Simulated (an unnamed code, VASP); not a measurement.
**Cross-check of CuF2 (CuF2 monolayer) between VASP and the unnamed code**

One calculation is typed for both programs; each brings its own data sets. How far apart do they land? The cell is taken from a series of runs on this material, whose earlier steps may have relaxed, scaled, displaced or heated it; both programs get it as it stands.

Method: plane waves, with VASP 6.6.1 beside it; LDA, DFT+U, in the unnamed code.

### Step 1. Starting point

The cell holds 6 atoms: 2 Cu and 4 F. Cell: a = 3.733 Å, b = 7.466 Å, c = 15.000 Å, α = 90.0°, β = 90.0°, γ = 90.0°. It derives from CuF2. One layer cut from the bulk crystal, unrelaxed. Vacuum lies along c.

Structure file:

```cif
data_structure
_symmetry_space_group_name_H-M 'P 1'
_symmetry_Int_Tables_number 1
_cell_length_a 3.7328
_cell_length_b 7.4656
_cell_length_c 15.0000
_cell_angle_alpha 90.000
_cell_angle_beta 90.000
_cell_angle_gamma 90.000
_cell_volume 418.01
loop_
_atom_site_label
_atom_site_type_symbol
_atom_site_fract_x
_atom_site_fract_y
_atom_site_fract_z
_atom_site_occupancy
Cu1 Cu 0.00000 0.00000 0.50000 1
Cu2 Cu 0.00000 0.50000 0.50000 1
F3 F 0.50000 0.00000 0.50000 1
F4 F 0.50000 0.50000 0.50000 1
F5 F 0.00000 0.25000 0.50000 1
F6 F 0.00000 0.75000 0.50000 1
```

### Step 2. The unnamed code: single point, LDA, DFT+U, pair 1

The unnamed code runs on its default PAW (the set named soft_2) files.

A single point takes one fixed geometry, so differences don't come from the geometry; what else differs is listed under the comparison.

The input, input.yaml:

```yaml
crystal:
  lattice:
    - [3.732798, 0.0, 0.0]
    - [0.0, 7.465596, 0.0]
    - [0.0, 0.0, 15.0]
  atoms:
    - { symbol: Cu, position: [0.0, 0.0, 0.5], spin: 1.0 }
    - { symbol: Cu, position: [0.0, 0.5, 0.5], spin: -1.0 }
    - { symbol: F, position: [0.5, 0.0, 0.5] }
    - { symbol: F, position: [0.5, 0.5, 0.5] }
    - { symbol: F, position: [0.0, 0.25, 0.5] }
    - { symbol: F, position: [0.0, 0.75, 0.5] }
magnetization:
  spin_polarized: true
kpoints:
  mp_grid: { grid: [9, 5, 1] }
hamiltonian:
  xc: lda
  hubbard:
    sites:
      - { species: Cu, l: d, u_eff: 7.5 }
      - { site: 0, l: d, u_eff: 7.5, starting_ns: [{ spin: up, occupation_matrix: cu1_major }, { spin: down, occupation_matrix: cu1_minor }] }
      - { site: 1, l: d, u_eff: 7.5, starting_ns: [{ spin: up, occupation_matrix: cu1_minor }, { spin: down, occupation_matrix: cu1_major }] }
    projectors: ortho-atomic
    occupation_matrices:
      cu1_major:
        matrix:
          - [0.986, 0.0, 0.0, 0.0, 0.0]
          - [0.0, 0.996, 0.0, 0.0, 0.0]
          - [0.0, 0.0, 0.996, 0.0, 0.0]
          - [0.0, 0.0, 0.0, 0.992, 0.0]
          - [0.0, 0.0, 0.0, 0.0, 0.995]
      cu1_minor:
        matrix:
          - [0.985, 0.0, 0.0, 0.0, 0.0]
          - [0.0, 0.997, 0.0, 0.0, 0.0]
          - [0.0, 0.0, 0.997, 0.0, 0.0]
          - [0.0, 0.0, 0.0, 0.228, 0.0]
          - [0.0, 0.0, 0.0, 0.0, 0.996]
scf:
  occupations: { method: fermi_dirac, width: 0.05 }
output:
  eigenvalues: true
```

Command:

```sh
$ dft run input.yaml --threads 4 --pin off --max-ram 8192MiB --backend cpu --events-out ev --progress --plain --runs-dir out
```

Numbers of over 12 decimals in the logs are rounded to 6 here.

What it wrote:

```text
Engine: dft, aarch64-unknown-linux-gnu
Pseudopotentials: kind: paw
Pseudopotential: Cu, paw, valence charge 19, recommended cutoff 420 eV (normal), Cu.paw
Pseudopotential: F, paw, valence charge 7, recommended cutoff 420 eV (normal), F.paw
Functional definition: SPW92
  exchange = slater_x
  correlation = pw_c
Crystal: 6 atoms, lattice volume = 418.013 Å³
Basis set: ecut = 420 eV, 8143 PW (Γ)
Bands: 41, of which v1, the nominal top of the filled ones, is band 33 counted from 1 (32 counted from 0)
Symmetry: 8 space group operations
Space group: Pmmm (ITA 47), of the structure as read, at distance tolerance 7.5e-5 Å
Magnetic group: BNS 47.254 (UNI 352), of the structure as read, at distance tolerance 7.5e-5 Å
k-points: 15 of 45
Non-local potential: Cu, projectors of the file, l = 0: 3, l = 1: 2, l = 2: 3, l = 3: 1
Non-local potential: F, projectors of the file, l = 0: 2, l = 1: 2, l = 2: 1
PAW form: soft (Blöchl's): semilocal exchange-correlation on the pseudo side does not see the compensation charge
PAW frozen core: Cu, regenerated for the run's functional, and the local potential with it (the file was generated under x = pbe(κ = 0.804, μ = 0.219515), c = pbe(β = 0.066725))
PAW frozen core: F, regenerated for the run's functional, and the local potential with it (the file was generated under x = pbe(κ = 0.804, μ = 0.219515), c = pbe(β = 0.066725))
PAW one-centre angular grid: Cu, 590 points (default); XC on 64 Gauss nodes
PAW one-centre angular grid: F, 110 points (default); XC on 64 Gauss nodes
Initial density: superposition of atomic densities (neutral atoms: chi_scale 0, normalization atom)
Starting moments: Σ|m| = 2 μB on 2 of 6 sites
Starting magnetic order: antiferromagnet; a translation exchanges its spin sublattices: spin-degenerate at every k-point
Initial wavefunctions: pseudopotential atomic-orbital guess
Functional: x = slater, c = lda
SCF iter   1: F=—  HF=-16287.480195 eV  |F-HF|=—  |Δ(HF+E_count)|=         —  Δρ=4.34e-2 (↑4.34e-2 ↓4.34e-2)  dr2=2.38e1  dr2_m=5.15e-1  M=0.000 μB ∫|m|=2.068 μB  β_m=1.00  ethr=3.10e-3  ⟨swp⟩=6.5  Hψ=2504  notcnv=0  defer=1
preconditioner: auto → Resta (q_TF=auto, 2.006 Å⁻¹)  ε∞=1.8  [insulator: Δε(μ)=3.731 eV  Ē_g=14.443 eV  σ=0.050 eV  W_gap=1.00  n_scr=58 (ndim 8)  ℏωp=12.8 eV  f_vac=0.769  D(μ)=0.00/eV (n_scr^D=0)  ε∞_Penn≈1.8  vacuum switching on, ρ_ref=1.5e-2 e/Å³]
spin=Collinear: Resta preconditioning applied to the charge; magnetization (m = ρ↑ − ρ↓) channel mixes plain (no charge-response kernel on spin).
SCF iter   2: F=—  HF=-16281.149877 eV  |F-HF|=—  |Δ(HF+E_count)|=    6.33e0  Δρ=1.21e-2 (↑1.21e-2 ↓1.21e-2)  dr2=1.83e0  dr2_m=3.26e-2  M=0.000 μB ∫|m|=1.970 μB  β_m=0.30  ethr=3.10e-3  ⟨swp⟩=3.4  Hψ=1453  notcnv=0  defer=38
SCF iter   3: F=—  HF=-16280.491442 eV  |F-HF|=—  |Δ(HF+E_count)|=   6.58e-1  Δρ=8.50e-3 (↑8.50e-3 ↓8.50e-3)  dr2=5.52e-1  dr2_m=3.39e-2  M=0.000 μB ∫|m|=1.940 μB  β_m=0.30  ethr=2.78e-3  ⟨swp⟩=2.5  Hψ=1059  notcnv=0  defer=37
SCF iter   4: F=—  HF=-16280.210172 eV  |F-HF|=—  |Δ(HF+E_count)|=   2.81e-1  Δρ=3.72e-3 (↑3.72e-3 ↓3.72e-3)  dr2=2.69e-2  dr2_m=3.48e-2  M=0.000 μB ∫|m|=1.908 μB  β_m=0.30  ethr=8.37e-4  ⟨swp⟩=3.0  Hψ=1001  notcnv=0  defer=37
SCF iter   5: F=—  HF=-16280.240800 eV  |F-HF|=—  |Δ(HF+E_count)|=   3.06e-2  Δρ=2.55e-3 (↑2.55e-3 ↓2.55e-3)  dr2=6.08e-3  dr2_m=2.19e-2  M=0.000 μB ∫|m|=1.901 μB  β_m=0.30  ethr=4.08e-5  ⟨swp⟩=2.1  Hψ=1198  notcnv=0  defer=33
SCF iter   6: F=—  HF=-16280.259305 eV  |F-HF|=—  |Δ(HF+E_count)|=   1.85e-2  Δρ=1.79e-3 (↑1.79e-3 ↓1.79e-3)  dr2=1.50e-3  dr2_m=1.17e-2  M=0.000 μB ∫|m|=1.901 μB  β_m=0.30  ethr=9.21e-6  ⟨swp⟩=2.0  Hψ=664  notcnv=0  defer=33
SCF iter   7: F=—  HF=-16280.268218 eV  |F-HF|=—  |Δ(HF+E_count)|=   8.91e-3  Δρ=1.29e-3 (↑1.29e-3 ↓1.29e-3)  dr2=2.15e-5  dr2_m=6.35e-3  M=0.000 μB ∫|m|=1.900 μB  β_m=0.30  ethr=2.27e-6  ⟨swp⟩=2.0  Hψ=987  notcnv=0  defer=33
SCF iter   8: F=—  HF=-16280.272611 eV  |F-HF|=—  |Δ(HF+E_count)|=   4.39e-3  Δρ=9.84e-4 (↑9.84e-4 ↓9.84e-4)  dr2=3.39e-5  dr2_m=3.70e-3  M=0.000 μB ∫|m|=1.899 μB  β_m=0.30  ethr=3.26e-8  ⟨swp⟩=2.0  Hψ=1079  notcnv=0  defer=33
Mixer restart at iter 8: flushing history
spin-set hold released at iteration 8 (site moments contracting): the magnetisation degrees of freedom join the quasi-Newton model from the next iteration; the mixer history was flushed
SCF iter   9: F=—  HF=-16280.274966 eV  |F-HF|=—  |Δ(HF+E_count)|=   2.36e-3  Δρ=7.44e-4 (↑7.44e-4 ↓7.44e-4)  dr2=2.36e-5  dr2_m=2.12e-3  M=0.000 μB ∫|m|=1.898 μB  β_m=0.65  ethr=3.26e-8  ⟨swp⟩=2.0  Hψ=1077  notcnv=0  defer=33
SCF iter  10: F=—  HF=-16280.277573 eV  |F-HF|=—  |Δ(HF+E_count)|=   2.61e-3  Δρ=8.24e-5 (↑8.24e-5 ↓8.24e-5)  dr2=1.87e-5  dr2_m=1.81e-5  M=0.000 μB ∫|m|=1.896 μB  β_m=0.82  ethr=3.26e-8  ⟨swp⟩=3.0  Hψ=1310  notcnv=0  defer=33
SCF iter  11: F=—  HF=-16280.277639 eV  |F-HF|=—  |Δ(HF+E_count)|=   6.61e-5  Δρ=8.62e-5 (↑8.62e-5 ↓8.62e-5)  dr2=6.44e-5  dr2_m=1.93e-6  M=0.000 μB ∫|m|=1.896 μB  β_m=0.68  ethr=2.83e-8  ⟨swp⟩=2.1  Hψ=1078  notcnv=0  defer=33
SCF iter  12: F=—  HF=-16280.277625 eV  |F-HF|=—  |Δ(HF+E_count)|=   1.43e-5  Δρ=4.44e-5 (↑4.44e-5 ↓4.44e-5)  dr2=1.43e-5  dr2_m=1.69e-6  M=0.000 μB ∫|m|=1.896 μB  β_m=0.74  ethr=2.83e-8  ⟨swp⟩=2.0  Hψ=1077  notcnv=0  defer=33
SCF iter  13: F=—  HF=-16280.277632 eV  |F-HF|=—  |Δ(HF+E_count)|=   7.46e-6  Δρ=1.41e-5 (↑1.41e-5 ↓1.41e-5)  dr2=4.39e-7  dr2_m=3.74e-7  M=0.000 μB ∫|m|=1.896 μB  β_m=0.87  ethr=2.16e-8  ⟨swp⟩=2.0  Hψ=1028  notcnv=0  defer=33
SCF iter  14: F=—  HF=-16280.277642 eV  |F-HF|=—  |Δ(HF+E_count)|=   9.38e-6  Δρ=9.57e-6 (↑9.57e-6 ↓9.57e-6)  dr2=7.83e-7  dr2_m=3.03e-8  M=0.000 μB ∫|m|=1.896 μB  β_m=0.66  ethr=1.52e-10  ⟨swp⟩=11.4  Hψ=2645  notcnv=0
iter 15 did not close the SCF: its close was put off for the exchange–correlation potential of the local minority spin (scf_convergence_deferred on its scf_iter line)
SCF iter  15: F=-16280.277642 eV  HF=-16280.277642 eV  |F-HF|=9.68e-10  |Δ(HF+E_count)|=   4.63e-7  Δρ=1.32e-6 (↑1.32e-6 ↓1.32e-6)  dr2=1.12e-8  dr2_m=2.91e-9  M=0.000 μB ∫|m|=1.896 μB  β_m=0.70  ethr=1.52e-10  ⟨swp⟩=2.1  Hψ=1924  notcnv=0
SCF iter  16: F=-16280.277642 eV  HF=-16280.277642 eV  |F-HF|=2.80e-10  |Δ(HF+E_count)|=   1.54e-8  Δρ=3.72e-7 (↑3.72e-7 ↓3.72e-7)  dr2=1.07e-9  dr2_m=1.84e-10  M=0.000 μB ∫|m|=1.896 μB  ethr=1.69e-11  ⟨swp⟩=1.1  Hψ=1763  notcnv=0
SCF 1 converged in 16 iterations: F = -16280.277642 eV  dr2 = 1.07e-9
  greatest PAW one-centre occupation: 1.000 electrons in one spin orbital (limit 2), on the Cu atom at site 1 (counted from 0), in its partial waves of l = 0
SCF converged after 16 iterations
Magnetization: 0.0000 μB (33.0000 up, 33.0000 down)
Absolute magnetization: 1.8626 μB (∫|ρ↑−ρ↓|, with the PAW one-centre terms)
Spin contamination: 0.9394 ħ² per cell (⟨S²⟩ above its minimum at these occupations)
Per-site moments (μB) at R_I (Å): [(0.758814, 0.769890), (-0.758814, 0.769890), (0.076154, 0.769890), (-0.076154, 0.769890), (-1.7483266436229062e-16, 0.769890), (2.5655763130602274e-16, 0.769890)]
Free energy (F): -16280.277642 eV
Harris-Foulkes:  -16280.277642 eV  (|F-HF|=2.80e-10)
Internal energy: -16280.277642 eV  (E = F + TS)
E sigma→0 (E₀):  -16280.277642 eV
Fermi energy:    -5.022185 eV
--- Per-component energies (eV) ---
  E_band       = -1958.109347
  E_kinetic    = 1405.403801
  E_local      = -41757.387652  (includes V_loc(G=0)·N_el)
  E_nonlocal   = 1085.144240
  E_hartree    = 19573.691088
  E_xc         = -482.132010
  E_vxc        = -624.451148  (∫ρ·V_xc dr)
  E_hubbard    = 1.888892  (on-site DFT+U / exact-exchange correction)
  E_vhub       = -65.153851  (the Hubbard potential's part of the band-sum identity)
  E_paw        = -3925.030749  (= ΣΔE_a)
  E_vpaw       = -1149.054382  (= ΣTr[D̂ρ^β])
  E_aug_tail   = 0.008140  (compensation charges beyond the density's cutoff)
  E_ewald      = 7816.784281
  E_core_change = 1.352327  (= ΣΔE_core)
  E_smearing   = -0.000000  (= −TS)
  E_closure    = -0.000000  (closes the sum)
  Σ components = -16280.277642   (vs F -16280.277642, Δ=0.00e0)
--- Specified on-site occupations, and those of the state reported ---
  electrons in the specified blocks: 18.3360 specified, 18.3818 found
  site 1 (l=d) ↑: largest change of an orbital's occupation 0.0294; electrons 4.2030 specified, 4.2291 found; spectral distance 0.0259
  site 0 (l=d) ↓: largest change of an orbital's occupation 0.0294; electrons 4.2030 specified, 4.2291 found; spectral distance 0.0259
  site 0 (l=d) ↑: largest change of an orbital's occupation 0.0043; electrons 4.9650 specified, 4.9617 found; spectral distance 0.0041
  site 1 (l=d) ↓: largest change of an orbital's occupation 0.0043; electrons 4.9650 specified, 4.9617 found; spectral distance 0.0041
--- Band table (eV; the first three rows and the last of 30) ---
  k-point 0 ↑: bands = [... 29 lower, -6.8609, -6.8498, -6.7275, -6.6141, -3.9486, -0.8194, 1.2811, 1.9815, ... 4 higher]
  k-point 1 ↑: bands = [... 29 lower, -6.9064, -6.8385, -6.7754, -6.6382, -3.9319, -0.6346, 1.3568, 1.4733, ... 4 higher]
  k-point 2 ↑: bands = [... 29 lower, -6.9999, -6.8863, -6.7796, -6.6998, -3.9064, -0.1166, 0.6397, 1.5784, ... 4 higher]
  k-point 14 ↓: bands = [... 29 lower, -6.6274, -6.5169, -6.3726, -6.1632, -2.5836, 2.1912, 2.5759, 2.6645, ... 4 higher]
Occupation matrices written to <dir>
```

It took 7.3 s on 4 threads of Arm Neoverse V2, shared host; peak memory 0.95 GiB.

(Continued in part 2 of 3.)

[Lines on the potential files, build, host, timing and source positions are cut from VASP's logs without a mark.]

[Logs are printed without paths, hosts, clocks, repeated set-up lines and the standing remarks that a program may print on its own settings, such as how far it seeks lower states.]

[Hosts, paths, dates, database ids (printed as entryN), source tags and the programs' standing remarks are cut or masked in the printed files.]

[VASP runs that did not converge can be left out without a line of their own.]
